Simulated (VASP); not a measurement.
# TcB (P-6m2) in VASP: notebook

One crystal, TcB, is run at these levels: r2SCAN; tasks: single point, relaxation of cell and atoms.

Program: VASP 6.6.1. These are calculated values, not measurements. Logs are shortened: lines on timing, memory, paths and dates and some standing lists are left out, and cuts for length are marked.

**1. The crystal as given**

Symmetry: P-6m2, No. 187, hexagonal system. The conventional cell has a = 2.869 Å, b = 2.869 Å, c = 2.923 Å, α = 90.00°, β = 90.00°, γ = 120.00°. Tc (site symmetry -6m2) is surrounded by 6 B at 2.21 Å. B (site symmetry -6m2) has 6 Tc at 2.21 Å as nearest neighbours.

The cell comes from a database or a generator and needn't be the stable form of this composition.

**2. Single point, r2SCAN**

File POSCAR:

```
TcB
1.0
    2.8688395364     -0.0000028752      0.0000000000
   -1.4344172782      2.4844893555      0.0000000000
    0.0000000000      0.0000000000      2.9231754402
Tc B
1 1
Direct
    0.0000000000      0.0000000000      0.0000000000
    0.3333333333      0.6666666667      0.5000000000
```

File INCAR.step1:

```
  ALGO = Normal
  EDIFF = 1E-4
  ENCUT = 520
  GGA = PE
  ISMEAR = -1
  LASPH = T
  LCHARG = F
  LREAL = F
  LWAVE = T
  NBANDS = 15
  NELM = 100
  PREC = Accurate
  SIGMA = 0.1
```

File INCAR.step2:

```
  ALGO = Normal
  EDIFF = 1E-6
  ENCUT = 520
  ISIF = 2
  ISMEAR = -1
  ISTART = 1
  LASPH = T
  LCHARG = F
  LMIXTAU = T
  LREAL = F
  LWAVE = F
  METAGGA = R2SCAN
  NBANDS = 15
  NELM = 100
  PREC = Accurate
  SIGMA = 0.1
```

File KPOINTS:

```
k-points
0
Gamma
  8 8 7
```

Potentials or basis: VASP PAW PBE potentials, release 64 (Tc_pv, B).

Launch:

```sh
$ cat potpaw_PBE.64/Tc_pv/POTCAR potpaw_PBE.64/B/POTCAR > POTCAR
$ cp INCAR.step1 INCAR
$ mpirun -np 1 vasp_std > vasp.out
$ cp INCAR.step2 INCAR
$ mpirun -np 1 vasp_std > vasp.out
```

OUTCAR:

```text
EDIFF = 1E-6
   ENCUT = 520
   ISIF = 2
   ISMEAR = -1
   ISTART = 1
   LASPH = T
   LREAL = F
   METAGGA = R2SCAN
   NELM = 100
   PREC = Accurate

 ion  position               nearest neighbor table
   1  0.000  0.000  0.000-   2 2.21   2 2.21   2 2.21   2 2.21   2 2.21   2 2.21
   2  0.333  0.667  0.500-   1 2.21   1 2.21   1 2.21   1 2.21   1 2.21   1 2.21

  LATTYP: Found a hexagonal cell.
 ALAT       =     2.8688395364
 C/A-ratio  =     1.0189400289

  Lattice vectors:

 A1 = (   2.8688395364,  -0.0000028752,   0.0000000000)
 A2 = (  -1.4344172782,   2.4844893555,   0.0000000000)
 A3 = (   0.0000000000,   0.0000000000,   2.9231754402)

Analysis of symmetry for initial positions (statically):
=====================================================================
 Subroutine PRICEL returns:
 Original cell was already a primitive cell.

 Routine SETGRP: Setting up the symmetry group for a
 hexagonal supercell.

 Subroutine GETGRP returns: Found 12 space group operations
 (whereof 12 operations were pure point group operations)
 out of a pool of 24 trial point group operations.

The static configuration has the point symmetry D_3h.

Analysis of symmetry for dynamics (positions and initial velocities):
=====================================================================
 Subroutine PRICEL returns:
 Original cell was already a primitive cell.

 Routine SETGRP: Setting up the symmetry group for a
 hexagonal supercell.

 Subroutine GETGRP returns: Found 12 space group operations
 (whereof 12 operations were pure point group operations)
 out of a pool of 24 trial point group operations.

The dynamic configuration has the point symmetry D_3h.

 Subroutine INISYM returns: Found 12 space group operations
 (whereof 12 operations are pure point group operations),
 and found     1 'primitive' translations

----------------------------------------------------------------------------------------

                                     Primitive cell

  volume of cell :      20.8352

  direct lattice vectors                    reciprocal lattice vectors
     2.868839536 -0.000002875  0.000000000     0.348573200  0.201248365  0.000000000
    -1.434417278  2.484489356  0.000000000     0.000000403  0.402497429  0.000000000
     0.000000000  0.000000000  2.923175440     0.000000000  0.000000000  0.342093733

  length of vectors
     2.868839536  2.868839536  2.923175440     0.402497429  0.402497429  0.342093733

  position of ions in fractional coordinates (direct lattice)
     0.000000000  0.000000000  0.000000000
     0.333333333  0.666666667  0.500000000

  ion indices of the primitive-cell ions
   primitive index   ion index
                 1           1
                 2           2

----------------------------------------------------------------------------------------

 KPOINTS: k-points

Automatic generation of k-mesh.
 Grid dimensions read from file:
 generate k-points for:    8    8    7

 Generating k-lattice:

  Cartesian coordinates                     Fractional coordinates (reciprocal lattice)
     0.043571650  0.025156046  0.000000000     0.125000000 -0.000000000  0.000000000
     0.000000050  0.050312179  0.000000000     0.000000000  0.125000000  0.000000000
     0.000000000  0.000000000  0.048870533     0.000000000  0.000000000  0.142857143

  Length of vectors
     0.050312179  0.050312179  0.048870533

  Shift w.r.t. Gamma in fractional coordinates (k-lattice)
     0.000000000  0.000000000  0.000000000

 Subroutine IBZKPT returns following result:
 ===========================================

 Found     40 irreducible k-points:

 Following reciprocal coordinates:
            Coordinates               Weight
  0.000000  0.000000  0.000000      1.000000
  0.125000  0.000000  0.000000      6.000000
  0.250000  0.000000  0.000000      6.000000
  0.375000  0.000000  0.000000      6.000000
  0.500000  0.000000  0.000000      3.000000
  0.125000  0.125000  0.000000      6.000000
[... 16 lines left out ...]
  0.250000  0.000000  0.285714     12.000000
  0.375000  0.000000  0.285714     12.000000
 [... further k-points ...]
   k-points           NKPTS =     40   k-points in BZ     NKDIM =     40   number of bands    NBANDS=     15
   number of dos      NEDOS =    301   number of ions     NIONS =      2
   total plane-waves  NPLWV =  13824
   dimension x,y,z NGX =    24 NGY =   24 NGZ =   24
   dimension x,y,z NGXF=    48 NGYF=   48 NGZF=   48
   ions per type =               1   1
   NGX,Y,Z   is equivalent  to a cutoff of  13.91, 13.91, 13.65 a.u.
   NGXF,Y,Z  is equivalent  to a cutoff of  27.82, 27.82, 27.30 a.u.
 SYSTEM =  unknown system
   PREC   = accura    normal or accurate (medium, high low for compatibility)
   ISTART =      1    job   : 0-new  1-cont  2-samecut
   ICHARG =      0    charge: 1-file 2-atom 10-const
   ISPIN  =      1    spin polarized calculation?
   LNONCOLLINEAR =      F non collinear calculations
   LSORBIT =      F    spin-orbit coupling
   LASPH  =      T    aspherical Exc in radial PAW
   ENCUT  =  520.0 eV  38.22 Ry    6.18 a.u.   5.33  5.33  5.44*2*pi/ulx,y,z
   NELM   =    100;   NELMIN=  2; NELMDL=  0     # of ELM steps
   EDIFF  = 0.1E-05   stopping-criterion for ELM
   LREAL  =      F    real-space projection
   EDIFFG = 0.1E-04   stopping-criterion for IOM
   NSW    =      0    number of steps for IOM
   IBRION =     -1    ionic relax: 0-MD 1-quasi-New 2-CG
   NFREE  =      0    steps in history (QN), initial steepest desc. (CG)
   ISIF   =      2    stress and relaxation
   ISYM   =      2    0-nonsym 1-usesym 2-fastsym
   POTIM  = 0.5000    time-step for ionic-motion
   TEBEG  =    0.0;   TEEND  =   0.0 temperature during run
   PSTRESS=    0.0 pullay stress
   NELECT =      16.0000    total number of electrons
   NUPDOWN=      -1.0000    fix difference up-down
   EMIN   =  10.00;   EMAX   =-10.00  energy-range for DOS
   EFERMI =   0.00;   METHOD = LEGACY
   ISMEAR =    -1;   SIGMA  =   0.10  broadening in eV -4-tet -1-fermi 0-gaus
   EFERMI_NEDOS =   21; number of points for ismear=-14 and -15
   IALGO  =     38    algorithm
   IMIX   =      4    mixing-type and parameters
     AMIX     =   0.40;   BMIX     =  1.00
     AMIX_MAG =   1.60;   BMIX_MAG =  1.00
  volume/ion in A,a.u.               =      10.42        70.30
  Fermi-wavevector in a.u.,A,eV,Ry     =   1.499163  2.833007 30.578948  2.247489
  Thomas-Fermi vector in A             =   2.610828
   LORBIT       =      0    0 simple, 1 ext, 2 COOP (PROOUT), +10 PAW based schemes
   METAGGA = R2SCAN    functional components
   LHFCALC =     F    Hartree Fock is set to
   AEXX    =    0.0000 exact exchange contribution
   IVDW    =     0    specifies the selected vdW correction
   LEPSILON=     F    determine dielectric tensor
   LRPA    =     F    only Hartree local field effects (RPA)
 non-spin polarized calculation
  energy-cutoff  :      520.00
  volume of cell :       20.84
 maximum number of plane-waves:       575
 NGX is ok and might be reduce to    24
   NGX = 11   NGY = 11   NGZ = 11

 number of electron      16.0000000 magnetization

 Free energy of the ion-electron system (eV)
  ---------------------------------------------------
  ext. energy  EPLUGINS =         0.00000000
  ---------------------------------------------------
  free energy    TOTEN  =       -33.93828039 eV

  energy without entropy =      -33.91410216  energy(sigma->0) =      -33.92619127

 E-fermi :  10.5188     XC(G=0): -14.5012

 val. band max:       10.4733628332   @ k =   0.5000   0.0000   0.2857
 cond. band min:      10.5825381948   @ k =   0.1250   0.1250   0.4286
 fundamental gap:      0.1091753616
 Fermi energy:        10.5187561271

 k-point     1 :       0.0000    0.0000    0.0000
  band No.  band energies     occupation
      1     -29.1996      2.00000
      2     -29.1264      2.00000
      3     -29.1264      2.00000
      4      -0.7652      2.00000
      5       6.4012      2.00000
      6       7.9993      2.00000
      7       7.9993      2.00000
      8      11.9439      0.00000
      9      11.9439      0.00000
     10      13.2578      0.00000
     11      18.8232      0.00000
     12      18.8232      0.00000
     13      22.1124      0.00000
     14      27.1815      0.00000
     15      28.4691      0.00000

 k-point     2 :       0.1250    0.0000    0.0000
  band No.  band energies     occupation
      1     -29.2336      2.00000
      2     -29.1846      2.00000
      3     -29.1511      2.00000
      4      -0.3484      2.00000
      5       6.5632      2.00000
      6       7.6212      2.00000
      7       8.4160      2.00000
      8      10.3624      1.65372
      9      11.8380      0.00000
     10      15.1105      0.00000
     11      17.8810      0.00000
     12      18.1842      0.00000
     13      23.1755      0.00000
     14      26.2158      0.00000
     15      29.6258      0.00000

 k-point     3 :       0.2500    0.0000    0.0000
  band No.  band energies     occupation
      1     -29.4864      2.00000
      2     -29.2104      2.00000
      3     -29.1484      2.00000
      4       0.7592      2.00000
      5       6.2210      2.00000
      6       7.5725      2.00000
      7       8.7540      2.00000
      8       9.5752      1.99984
      9      11.5920      0.00004
     10      16.0954      0.00000
     11      16.8309      0.00000
     12      17.3166      0.00000
     13      24.3758      0.00000
     14      26.6816      0.00000
     15      29.7265      0.00000

 k-point     4 :       0.3750    0.0000    0.0000
  band No.  band energies     occupation
      1     -29.7318      2.00000
      2     -29.2690      2.00000
      3     -29.1120      2.00000
      4       2.1159      2.00000
      5       5.5749      2.00000
      6       7.6178      2.00000
      7       7.7315      2.00000
      8      11.1738      0.00285
      9      11.3586      0.00045
     10      15.1883      0.00000
     11      15.3581      0.00000
     12      18.7452      0.00000
     13      23.4546      0.00000
     14      27.3116      0.00000
     15      29.7722      0.00000
[... 307 lines left out ...]
 k-point    22 :       0.1250    0.0000    0.2857
  band No.  band energies     occupation
      1     -29.4575      2.00000
      2     -29.2079      2.00000
      3     -29.1272      2.00000
      4       1.2204      2.00000
      5       5.9640      2.00000
      6       8.1625      2.00000
      7       8.8551      2.00000
      8       9.5740      1.99984
      9      10.2377      1.88648
     10      13.5982      0.00000
     11      18.1976      0.00000
     12      18.7247      0.00000
     13      23.5960      0.00000
     14      27.5427      0.00000
     15      29.7084      0.00000

 k-point    23 :       0.2500    0.0000    0.2857
  band No.  band energies     occupation
      1     -29.4575      2.00000
      2     -29.4120      2.00000
      3     -29.1848      2.00000
      4       1.9528      2.00000
      5       5.8272      2.00000
      6       7.8767      2.00000
      7       8.7985      2.00000
      8       8.9249      2.00000
      9      10.7488      0.18218
     10      14.5831      0.00000
     11      17.9743      0.00000
     12      18.9445      0.00000
     13      24.4641      0.00000
     14      25.9374      0.00000
     15      30.2697      0.00000

 k-point    24 :       0.3750    0.0000    0.2857
  band No.  band energies     occupation
      1     -29.6966      2.00000
      2     -29.3698      2.00000
      3     -29.2418      2.00000
      4       2.6591      2.00000
      5       5.0076      2.00000
      6       7.7439      2.00000
      7       8.5459      2.00000
      8       9.5942      1.99981
      9      12.1428      0.00000
     10      14.4619      0.00000
     11      18.4168      0.00000
     12      18.6861      0.00000
     13      22.8354      0.00000
     14      25.9691      0.00000
     15      30.0574      0.00000

 [... further k-points ...]

------------------------ aborting loop because EDIFF is reached ----------------------------------------

  FORCE on cell =-STRESS in cart. coord.  units (eV):
  Direction    XX          YY          ZZ          XY          YZ          ZX
  --------------------------------------------------------------------------------------
  -------------------------------------------------------------------------------------
  Total        0.0209535      0.0209535      0.0173228      0.0000000      0.0000000      0.0000000
  in kB        1.6112731      1.6112731      1.3320798      0.0000000      0.0000000      0.0000000
  external PRESSURE =       1.5182087 kB  Pullay stress =       0.0000000 kB

 VOLUME and BASIS-vectors are now :
 -----------------------------------------------------------------------------
  energy-cutoff  :      520.00
  volume of cell :       20.84
      direct lattice vectors                 reciprocal lattice vectors
     2.868839536 -0.000002875  0.000000000     0.348573200  0.201248365  0.000000000
    -1.434417278  2.484489356  0.000000000     0.000000403  0.402497429  0.000000000
     0.000000000  0.000000000  2.923175440     0.000000000  0.000000000  0.342093733

 POSITION                                       TOTAL-FORCE (eV/Angst)
 -----------------------------------------------------------------------------------
      0.00000      0.00000      0.00000        -0.000000      0.000000      0.000000
      0.00000      1.65633      1.46159         0.000000      0.000000      0.000000
 -----------------------------------------------------------------------------------
    total drift:                               -0.000000      0.000000      0.000000

  FREE ENERGIE OF THE ION-ELECTRON SYSTEM (eV)
  ---------------------------------------------------
  free  energy   TOTEN  =       -33.9382803863 eV

  energy  without entropy=      -33.9141021622  energy(sigma->0) =      -33.92619127
```

Run time: 25 s. Hardware: 1 thread of Intel Xeon 6975P-C (Granite Rapids), shared host; peak memory 0.14 GiB.

Results:

* Free energy: -33.9383 eV
* Pressure: 0.2 GPa
* Band gap on the k mesh: none (metal or under the smearing width)

Levels at points of the mesh, in eV from the Fermi level:
```csv
k point,band 6,band 7,band 8,band 9,band 10,band 11
"(0.00, 0.00, 0.00)",-2.52,-2.52,1.43,1.43,2.74,8.30
"(0.50, 0.00, 0.00)",-3.26,-3.14,0.75,1.77,3.85,4.76
```

Caveat: the PAW data sets were made with another functional, which shifts forces and pressure a little.

**3. Relaxation of cell and atoms, r2SCAN**

This run uses another cell than the first one, of 10.58 Å³/atom, 1.016 times its volume.

File POSCAR:

```
TcB
1.0
    2.8803900000      0.0000000000      0.0000000000
   -1.4401900000      2.4944900000      0.0000000000
    0.0000000000      0.0000000000      2.9455500000
Tc B
1 1
Direct
    0.0000000000      0.0000000000      0.0000000000
    0.3333333333      0.6666666667      0.5000000000
```

File INCAR.step1:

```
SYSTEM = TcB
PREC = Accurate ; ENCUT = 600
ISMEAR = -1 ; SIGMA = 0.1
LREAL = .False. ; LASPH = .True.
NELM = 100 ; GGA = PE
ALGO = Normal ; EDIFF = 1E-4
LWAVE = .True. ; LCHARG = .False.
```

File INCAR.step2:

```
SYSTEM = TcB
PREC = Accurate ; ENCUT = 600
EDIFF = 1E-6 ; ISMEAR = -1
SIGMA = 0.1 ; LREAL = .False.
LASPH = .True. ; NELM = 100
ALGO = Normal ; ISIF = 3
LWAVE = .False. ; LCHARG = .False.
METAGGA = R2SCAN ; LMIXTAU = .True.
IBRION = 2 ; NSW = 80
EDIFFG = -0.02 ; ISTART = 1
```

File KPOINTS:

```
Automatic mesh
0
Gamma
  8 8 7
  0 0 0
```

Potentials or basis: VASP PAW PBE potentials, release 64 (Tc_pv, B).

Launch:

```sh
$ cat potpaw_PBE.64/Tc_pv/POTCAR potpaw_PBE.64/B/POTCAR > POTCAR
$ cp INCAR.step1 INCAR
$ mpirun -np 1 vasp_std > vasp.out
$ cp INCAR.step2 INCAR
$ mpirun -np 1 vasp_std > vasp.out
```

Run time: 68 s. Hardware: 1 thread of Intel Xeon 6975P-C (Granite Rapids), shared host; peak memory 0.15 GiB.

The run converged. Its results:

```
Free energy                            : -33.9401 eV
Relaxed volume                         : 10.42 Å³/atom
Relaxed cell                           : a = 2.868 Å, b = 2.868 Å, c = 2.927 Å, α = 90.00°, β = 90.00°, γ = 120.00°
Space group after relaxing (to 0.05 Å) : P-6m2 (No. 187)
Energy gained by relaxing              : 2.4 meV/atom
Ionic steps                            : 4
Pressure after relaxing                : 0.1 GPa
Band gap on the k mesh                 : none (metal or under the smearing width)
```

Stress tensor (GPa, compression positive):
```
 0.29  0.00  0.00
 0.00  0.29  0.00
 0.00  0.00 -0.30
```

Step by step:
```csv
step,energy change (eV),largest force (eV/Å),pressure (GPa),volume (Å³)
1,0.0000,0.0000,-4.61,21.16
2,0.0144,0.0000,10.24,20.25
3,-0.0048,0.0000,0.02,20.85
4,-0.0048,0.0000,0.09,20.85
```

Final structure:
```
Tc B
1.0
     2.86791    0.00000    0.00000
    -1.43395    2.48369    0.00000
     0.00000    0.00000    2.92661
Tc B
1 1
Direct
  0.00000 0.00000 0.00000
  0.33333 0.66667 0.50000
```

Levels at points of the mesh, in eV from the Fermi level:
```
           k point  band 4  band 5  band 6  band 7  band 8  band 9  band 10  band 11  band 12
(0.00, 0.00, 0.00)  -11.28   -4.12   -2.51   -2.51    1.42    1.42     2.72     8.30     8.30
(0.50, 0.00, 0.00)   -7.70   -5.08   -3.26   -3.15    0.74    1.78     3.85     4.77     8.63
```

Caveat: the PAW data sets were made with another functional, which shifts forces and pressure a little.
